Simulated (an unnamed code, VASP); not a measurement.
# Cross-check of Te2Pd (Merenskyite) between VASP and the unnamed code

Wanted: the spread between two codes on one cell, functional and k mesh. The cell is taken from a series of VASP runs on this material, whose earlier steps may have relaxed, scaled or displaced it; both programs get it as it stands.

Program: the unnamed code. Level of theory: plane waves, with VASP 6.6.1 beside it; relaxation of cell and atoms at PBEsol with D3(BJ). Results are calculated unless marked as measured.

## 1. Starting point

It takes space group P-3m1 (No. 164, trigonal). The conventional cell has a = 3.990 Å, b = 3.990 Å, c = 4.953 Å, α = 90.00°, β = 90.00°, γ = 120.00°. Nearest to Te lie 3 Pd at 2.67 Å. Nearest to Pd lie 6 Te at 2.67 Å. Farther neighbours and most contacts between anions are not listed.

As a file:

```
Te Pd
1.0
     3.98997    0.00000    0.00000
    -1.99498    3.45541    0.00000
     0.00000    0.00000    4.95286
Te Pd
2 1
Direct
  0.66667 0.33333 0.72602
  0.33333 0.66667 0.27398
  0.00000 0.00000 0.00000
```

## 2. VASP: relaxation of cell and atoms, PBEsol with D3(BJ)

The relaxed volume is the usual yardstick between codes: its relative difference is about their pressure difference at one cell divided by the bulk modulus.

Lines of VASP's logs that name or quote its potential files are left out.

Contents of INCAR:

```
SYSTEM = Te2Pd
PREC = Accurate
ENCUT = 450
EDIFF = 1E-06
NELM = 100
ISMEAR = 1
SIGMA = 0.15
LREAL = .FALSE.
ALGO = Normal
GGA = PS
IVDW = 12
NBANDS = 17
LORBIT = 11
LWAVE = .FALSE.
LCHARG = .FALSE.
KPAR = 4
IBRION = 2
NSW = 50
ISIF = 3
EDIFFG = -0.004
```

Contents of POSCAR:

```
Te2Pd
1.0
    3.9899662060      0.0000000000      0.0000000000
   -1.9949831030      3.4554120947      0.0000000000
    0.0000000000      0.0000000000      4.9528637285
Te Pd
2 1
Direct
    0.6666666667      0.3333333333      0.7260174282
    0.3333333333      0.6666666667      0.2739825718
    0.0000000000      0.0000000000      0.0000000000
```

Contents of KPOINTS:

```
Automatic mesh
0
Gamma
10 10 8
0 0 0
```

PAW data sets: Te and Pd (PBE family, release 64).

Run with:

```sh
$ mpirun -np 4 vasp_std
```

Numbers of over 12 decimals in the logs are rounded to 6 here.

Log:

```text
[banner, memory and clock lines left out]
running    4 mpi-ranks, on    1 nodes
 distrk:  each k-point on    1 cores,    4 groups
 distr:  one band on    1 cores,    1 groups

 POSCAR found type information on POSCAR TePd
 POSCAR found :  2 types and       3 ions
|                                                                             |
|               ----> ADVICE to this user running VASP <----                  |
|                                                                             |
|     You enforced a specific xc type in the INCAR file but a different       |
|     [... a line on the potential file left out ...]
|     I HOPE YOU KNOW WHAT YOU ARE DOING!                                     |
|                                                                             |

 LDA part: xc-table for (Slater+PW92), standard interpolation
 POSCAR, INCAR and KPOINTS ok, starting setup
 FFT: planning ... GRIDC
 FFT: planning ... GRID_SOFT
 FFT: planning ... GRID
 WAVECAR not read
 entering main loop
       N       E                     dE             d eps       ncg     rms          rms(c)
DAV:   1     0.973835413409E+02    0.97384E+02   -0.86213E+03  3204   0.983E+02
DAV:   2    -0.105093169653E+02   -0.10789E+03   -0.10512E+03  3945   0.203E+02
DAV:   3    -0.143327143637E+02   -0.38234E+01   -0.37920E+01  3790   0.390E+01
DAV:   4    -0.143829144933E+02   -0.50200E-01   -0.50185E-01  4188   0.484E+00
DAV:   5    -0.143839641308E+02   -0.10496E-02   -0.10496E-02  3966   0.636E-01    0.130E+01
DAV:   6    -0.142114565008E+02    0.17251E+00   -0.17418E+00  3308   0.130E+01    0.818E+00
DAV:   7    -0.141294064805E+02    0.82050E-01   -0.68752E-01  3317   0.965E+00    0.397E+00
DAV:   8    -0.140848264552E+02    0.44580E-01   -0.15108E-01  3405   0.390E+00    0.925E-01
DAV:   9    -0.140844692787E+02    0.35718E-03   -0.64600E-03  3741   0.583E-01    0.498E-01
DAV:  10    -0.140841918247E+02    0.27745E-03   -0.16717E-03  3509   0.280E-01    0.868E-02
DAV:  11    -0.140841655151E+02    0.26310E-04   -0.21045E-04  3463   0.925E-02    0.334E-02
DAV:  12    -0.140841663443E+02   -0.82922E-06   -0.11472E-05  4061   0.238E-02    0.182E-02
DAV:  13    -0.140841655336E+02    0.81075E-06   -0.31399E-06  3388   0.123E-02
   1 F= -.15685971E+02 E0= -.15685139E+02  d E =-.156860E+02
 curvature:   0.00 expect dE= 0.000E+00 dE for cont linesearch  0.000E+00
 trial: gam= 0.00000 g(F)=  0.360E-06 g(S)=  0.104E-04 ort = 0.000E+00 (trialstep = 0.100E+01)
 search vector abs. value=  0.107E-04
 bond charge predicted
       N       E                     dE             d eps       ncg     rms          rms(c)
DAV:   1    -0.140854048443E+02   -0.12385E-02   -0.14371E-03  3336   0.346E-01    0.689E-02
DAV:   2    -0.140853509064E+02    0.53938E-04   -0.73199E-04  3336   0.294E-01    0.498E-02
DAV:   3    -0.140853112698E+02    0.39637E-04   -0.12114E-04  3316   0.126E-01    0.134E-02
DAV:   4    -0.140853077355E+02    0.35343E-05   -0.11528E-05  3484   0.180E-02    0.516E-03
DAV:   5    -0.140853069619E+02    0.77364E-06   -0.16051E-06  1744   0.109E-02
   2 F= -.15685962E+02 E0= -.15685128E+02  d E =0.864475E-05
 trial-energy change:    0.000009  1 .order    0.000005   -0.000011    0.000020
 step:   0.2164(harm=  0.3490)  dis= 0.00002  next Energy=   -15.685972 (dE=-0.112E-05)
 bond charge predicted
       N       E                     dE             d eps       ncg     rms          rms(c)
DAV:   1    -0.140844710867E+02    0.83665E-03   -0.89039E-04  3311   0.271E-01    0.538E-02
DAV:   2    -0.140844381595E+02    0.32927E-04   -0.42801E-04  3331   0.225E-01    0.365E-02
DAV:   3    -0.140844158638E+02    0.22296E-04   -0.70722E-05  3292   0.968E-02    0.120E-02
DAV:   4    -0.140844144946E+02    0.13692E-05   -0.71965E-06  3425   0.141E-02    0.384E-03
DAV:   5    -0.140844144610E+02    0.33561E-07   -0.10185E-06  1656   0.894E-03
   3 F= -.15685971E+02 E0= -.15685138E+02  d E =0.695742E-07
 curvature:  -0.17 expect dE=-0.144E-07 dE for cont linesearch -0.786E-10
 trial: gam= 0.00141 g(F)=  0.333E-07 g(S)=  0.528E-07 ort = 0.710E-07 (trialstep = 0.843E+00)
 search vector abs. value=  0.864E-07
 reached required accuracy - stopping structural energy minimisation
```

OUTCAR, selected parts (step 2):

```text
ion  position               nearest neighbor table
   1  0.667  0.333  0.726-   3 2.67   3 2.67   3 2.67   2 3.21   2 3.21   2 3.21   2 3.56   2 3.56
                             2 3.56
   2  0.333  0.667  0.274-   3 2.67   3 2.67   3 2.67   1 3.21   1 3.21   1 3.21   1 3.56   1 3.56
                             1 3.56
   3  0.000  0.000  0.000-   1 2.67   2 2.67   1 2.67   2 2.67   1 2.67   2 2.67

  LATTYP: Found a hexagonal cell.
 ALAT       =     3.9899662060
 C/A-ratio  =     1.2413297439

 Subroutine GETGRP returns: Found 12 space group operations
 (whereof 12 operations were pure point group operations)

The static configuration has the point symmetry D_3d.

 Found     94 irreducible k-points:

   k-points           NKPTS =     94   k-points in BZ     NKDIM =     94   number of bands    NBANDS=     17

   dimension x,y,z NGX =    28 NGY =   28 NGZ =   36
   dimension x,y,z NGXF=    56 NGYF=   56 NGZF=   72

   ENCUT  =  450.0 eV  33.07 Ry    5.75 a.u.   6.90  6.90  8.57*2*pi/ulx,y,z

   NELECT =      22.0000    total number of electrons

 k-points in reciprocal lattice and weights: Automatic mesh
   0.00000000  0.00000000  0.00000000       0.001
   0.10000000  0.00000000  0.00000000       0.007
   0.20000000  0.00000000  0.00000000       0.007
   0.30000000  0.00000000  0.00000000       0.007
   0.40000000 -0.00000000  0.00000000       0.007
   0.50000000 -0.00000000  0.00000000       0.004
   0.10000000  0.10000000  0.00000000       0.007
   0.20000000  0.10000000  0.00000000       0.015
   0.30000000  0.10000000  0.00000000       0.015
[...]
0.40000000  0.20000000  0.50000000       0.007
   0.30000000  0.30000000  0.50000000       0.007

 Edisp (eV)   -1.60066

 average (electrostatic) potential at core
       1 -85.7588       2 -85.7588       3 -72.1697

 E-fermi :   9.0388

 k-point     1 :       0.0000    0.0000    0.0000
  band No.  band energies     occupation
    ...
      6       5.5335      2.00000
      7       5.5335      2.00000
      8       6.6244      2.00000
      9       9.0226      1.18169
     10       9.0226      1.18169
     11       9.5511     -0.00002
     12       9.5511     -0.00002
     13      11.0124     -0.00000
     14      12.0476      0.00000
     15      14.4655      0.00000
    ...

 k-point     2 :       0.1000    0.0000    0.0000
  band No.  band energies     occupation
    ...
      6       5.4616      2.00000
      7       5.4945      2.00000
      8       6.5523      2.00000
      9       7.9711      2.00000
     10       8.3750      2.00000
     11       9.3463     -0.01356
     12      10.1665     -0.00000
     13      11.4349     -0.00000
     14      12.4699      0.00000
     15      14.7845      0.00000
    ...

 k-point     3 :       0.2000    0.0000    0.0000
  band No.  band energies     occupation
    ...
      7       5.4042      2.00000
      8       6.2044      2.00000
      9       6.9461      2.00000
     10       7.5636      2.00000
     11       8.6105      2.00041
     12      10.8601     -0.00000
     13      11.1811     -0.00000
     14      13.2679      0.00000
     15      14.7382      0.00000
     16      15.9975      0.00000
    ...

 Edisp (eV)   -1.60156

  Total       0.00055     0.00055    -0.00164     0.00000    -0.00000    -0.00000
  in kB       0.01288     0.01288    -0.03839     0.00000    -0.00000    -0.00000
  external pressure =       -0.00 kB  Pullay stress =        0.00 kB

  energy-cutoff  :      450.00
  volume of cell :       68.30
      direct lattice vectors                 reciprocal lattice vectors
     3.990185546  0.000000000  0.000000000     0.250614912  0.144692587  0.000000000
    -1.995092773  3.455602048 -0.000000000     0.000000000  0.289385174  0.000000000
     0.000000000  0.000000000  4.953071705     0.000000000  0.000000000  0.201894917

 POSITION                                       TOTAL-FORCE (eV/Angst)
 -----------------------------------------------------------------------------------
      1.99509      1.15187      3.59600         0.000000     -0.000000     -0.000588
     -0.00000      2.30373      1.35708        -0.000000      0.000000      0.000588
      0.00000      0.00000      0.00000        -0.000000      0.000000      0.000000
 -----------------------------------------------------------------------------------
    total drift:                               -0.000000      0.000000      0.000000

  FREE ENERGIE OF THE ION-ELECTRON SYSTEM (eV)
  ---------------------------------------------------
  free  energy   TOTEN  =       -15.6859709973 eV

  energy  without entropy=      -15.6834732425  energy(sigma->0) =      -15.68513841

 reached required accuracy - stopping structural energy minimisation

 total charge
# of ion       s       p       d       tot
------------------------------------------
    1        1.405   1.857   0.073   3.335
    2        1.405   1.857   0.073   3.335
    3        0.492   0.594   8.554   9.641
--------------------------------------------------
tot          3.303   4.307   8.701  16.312

[... 3 further parts left out ...]
```

The run keeps the 12 symmetry operations of its start, so it cannot find a distortion of lower symmetry.

(Part 1 of 2 ends here.)

[Lines on the potential files, build, host, timing and source positions are cut from VASP's logs without a mark.]

[Logs are printed without paths, hosts, clocks, repeated set-up lines and the standing remarks that a program may print on its own settings, such as how far it seeks lower states.]

[Hosts, paths, dates, database ids (printed as entryN), source tags and the programs' standing remarks are cut or masked in the printed files.]
